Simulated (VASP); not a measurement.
# NbB2 with PBEsol: from relaxation to properties, part 5 of 5

Aim: relax NbB2 with PBEsol, compute its properties on that cell and hold them against experiment. The start is a cell from a database of measured crystal structures.

VASP 6.6.1; PBEsol; plane waves and PAW (Nb_sv, B).

Still holding for the runs below: This run has no spin polarisation. Its electron count is odd, so without a moment it is a metal by construction. The k-mesh is coarse for a metal.

So far. Step 5 (Total and projected DOS (PBEsol)): The finer mesh and the other smearing move the Fermi level by +0.04 eV from the 8×8×7 run, a small shift, which tests the Fermi level alone. Of the states within 0.3 eV of the Fermi level, the largest shares in the PAW spheres are Nb d 58 % and B p 14 %. The rest lies in smaller channels or between the spheres. The relaxed cell has a = 3.087, c = 3.306 Å (conventional setting).

### 7. Core-level energies (PBEsol)

Core levels shift with the potential at each site, so they tell like atoms on unlike sites apart.

The input, INCAR:

```
SYSTEM = NbB2
PREC = Accurate
ENCUT = 420
EDIFF = 1E-06
NELM = 100
ISMEAR = 0
SIGMA = 0.05
LREAL = .FALSE.
ALGO = Normal
GGA = PS
NBANDS = 15
LASPH = .TRUE.
LORBIT = 11
LWAVE = .FALSE.
LCHARG = .FALSE.
KPAR = 2
ICORELEVEL = 1
```

The input, POSCAR:

```
NbB2
1.0
    3.0869409239      0.0000000000      0.0000000000
   -1.5434704619      2.6733692601      0.0000000000
    0.0000000000      0.0000000000      3.3056034464
Nb B
1 2
Direct
    0.0000000000      0.0000000000      0.0000000000
    0.3333333333      0.6666666667      0.5000000000
    0.6666666667      0.3333333333      0.5000000000
```

The input, KPOINTS:

```
Automatic mesh
0
Gamma
8 8 7
0 0 0
```

The projector-augmented-wave data sets are Nb_sv and B (PBE family, release 64).

The run is started by

```
$ mpirun -np 2 vasp_std
```

Output:

```text
[... set-up lines as in an earlier step ...]
 entering main loop
       N       E                     dE             d eps       ncg     rms          rms(c)
DAV:   1     0.120335407518E+03    0.12034E+03   -0.89277E+03  1200   0.106E+03
DAV:   2    -0.253160806902E+02   -0.14565E+03   -0.14161E+03  1473   0.374E+02
DAV:   3    -0.304700373875E+02   -0.51540E+01   -0.50093E+01  1861   0.598E+01
DAV:   4    -0.306668098531E+02   -0.19677E+00   -0.19668E+00  1588   0.112E+01
DAV:   5    -0.306709262299E+02   -0.41164E-02   -0.41158E-02  1874   0.149E+00    0.123E+01
DAV:   6    -0.273831138806E+02    0.32878E+01   -0.12364E+01  1871   0.269E+01    0.311E+00
DAV:   7    -0.274037937775E+02   -0.20680E-01   -0.48702E-01  1511   0.570E+00    0.203E+00
DAV:   8    -0.274016054277E+02    0.21883E-02   -0.51797E-02  2095   0.193E+00    0.376E-01
DAV:   9    -0.274013480878E+02    0.25734E-03   -0.68598E-03  1850   0.663E-01    0.130E-01
DAV:  10    -0.274011721865E+02    0.17590E-03   -0.89470E-04  1669   0.289E-01    0.382E-02
DAV:  11    -0.274011732072E+02   -0.10207E-05   -0.55471E-05  1669   0.835E-02    0.183E-02
DAV:  12    -0.274011684183E+02    0.47890E-05   -0.15620E-05  1704   0.315E-02    0.246E-03
DAV:  13    -0.274011685360E+02   -0.11776E-06   -0.96738E-07   931   0.950E-03
   1 F= -.27401169E+02 E0= -.27399856E+02  d E =-.262594E-02
```

Run time: 18 s. Hardware: 2 MPI ranks of AMD EPYC 7R43, shared host; peak memory 0.21 GiB.

Parts of OUTCAR (step 7):

```text
   NELECT =      19.0000    total number of electrons

 the core state eigenenergies are
   1-  1s -18789.7998  2s  -2615.0461  2p  -2333.1445  3s   -423.5070  3p   -331.3922
       3d   -180.9169
   2-  1s   -161.5647
   3-  1s   -161.5647

 E-fermi :  12.6561

 k-point     2 :       0.1250   -0.0000    0.0000
  band No.  band energies     occupation
    ...
      5      -1.3999      2.00000
      6       7.5244      2.00000
      7       8.3710      2.00000
      8       8.5021      2.00000
      9       8.9731      2.00000
     10      13.7581      0.00000
     11      14.4094      0.00000
     12      14.6223      0.00000
     13      14.8194      0.00000
     14      18.0392      0.00000
    ...

  Total       -0.0107504     -0.0107504      0.0024583     -0.0000000      0.0000000      0.0000000
  in kB       -0.6313890     -0.6313890      0.1443802     -0.0000000      0.0000000      0.0000000
  external PRESSURE =      -0.3727993 kB  Pullay stress =       0.0000000 kB

 POSITION                                       TOTAL-FORCE (eV/Angst)
 -----------------------------------------------------------------------------------
      0.00000      0.00000      0.00000         0.000000      0.000000      0.000000
     -0.00000      1.78225      1.65280        -0.000000      0.000000      0.000000
      1.54347      0.89112      1.65280         0.000000     -0.000000     -0.000000
 -----------------------------------------------------------------------------------
    total drift:                               -0.000000      0.000000      0.000000

  FREE ENERGIE OF THE ION-ELECTRON SYSTEM (eV)
  ---------------------------------------------------
  free  energy   TOTEN  =       -27.4011685360 eV

  energy  without entropy=      -27.3985425958  energy(sigma->0) =      -27.39985557

[... 10 parts as in an earlier step ...]

[... 6 further parts left out ...]
```

These are scalar-relativistic Kohn-Sham levels of the ground state, with no core hole, so they are not binding energies.

This step gave:

| Item | Value |
| --- | --- |
| irreducible k-points | 40 |
| Fermi energy | 12.66 eV |
| pressure | -0.03728 GPa |

Kohn-Sham core levels. Core levels, by row:

```csv
atom,shell,level below the Fermi level (eV)
Nb1,1s,18802
Nb1,2s,2628
Nb1,2p,2346
Nb1,3s,436.2
Nb1,3p,344
Nb1,3d,193.6
B2,1s,174.2
B3,1s,174.2
```

Atoms of one element give levels within 0.1 eV of each other.

### 8. Outcome

```json
{
  "relaxed volume": "9.093 Å³/atom",
  "relaxed conventional cell a, b, c": "3.087, 3.087, 3.306 Å; angles 90.0, 90.0, 120.0°",
  "space group after relaxing, within 0.02 Å": "P6/mmm (No. 191)",
  "band gap": "none, a metal",
  "DOS at the Fermi level": "1.02 states/eV/cell",
  "highest zone-centre mode": "823 cm⁻¹",
  "shallowest level of the frozen cores": "B2 1s, 174.2 eV deep"
}
```

With PBEsol, NbB2 relaxes to 9.093 Å³/atom in space group P6/mmm (held by the symmetry of the run) and comes out as a metal. Against the listed cell the volume lies -0.4 % (a -0.7 %, c +1.1 %). Bands along the symmetry lines (PBEsol): Of the bands kept, 4 cross the Fermi level on this path. Zone-centre phonons (PBEsol): The highest mode in this list at Γ, 823.3 cm⁻¹, is mostly motion of B (100 % of the kinetic energy). Spin-orbit coupling is left out; it would split some degenerate bands. The k-sampling is coarse for a metal, so the Fermi level, pressures and the shape of the cell carry errors. With an odd electron count and no spin the cell is a metal by construction. Modes at Γ alone can't show that the crystal is stable at other wave vectors. No search among competing phases was made, and a listed structure need not be the one stable at ambient conditions. All values are for a static lattice at zero temperature.

Calculation against experiment:

| quantity | measured | PBEsol |
| --- | --- | --- |
| lattice constant a (Å) | 3.1024 | 3.087 (-0.5 %) |
| lattice constant c (Å) | 3.3196 | 3.306 (-0.4 %) |

Measured values from arxiv:2212.14869 (2023).

How well it matches: The lattice constant a is off by -0.5 %: good agreement. The lattice constant c is off by -0.4 %: good agreement. The grades are ours: good and fair within 0.7 and 1.5 % for the lattice constant a and 0.8 and 2 % for the lattice constant c. Zero-point motion and thermal expansion are not in the computed lattice constants.

[Lines on the potential files, build, host, timing and source positions are cut from VASP's logs without a mark.]

[Logs are printed without paths, hosts, clocks, repeated set-up lines and the standing remarks that a program may print on its own settings, such as how far it seeks lower states.]

[Hosts, paths, dates, database ids (printed as entryN), source tags and the programs' standing remarks are cut or masked in the printed files.]

[A measured line is paired with the nearest computed mode of its activity, which favours agreement.]

[In band tables of VASP the shares of atoms and orbitals are scaled to a sum of 1 inside the atoms' spheres.]
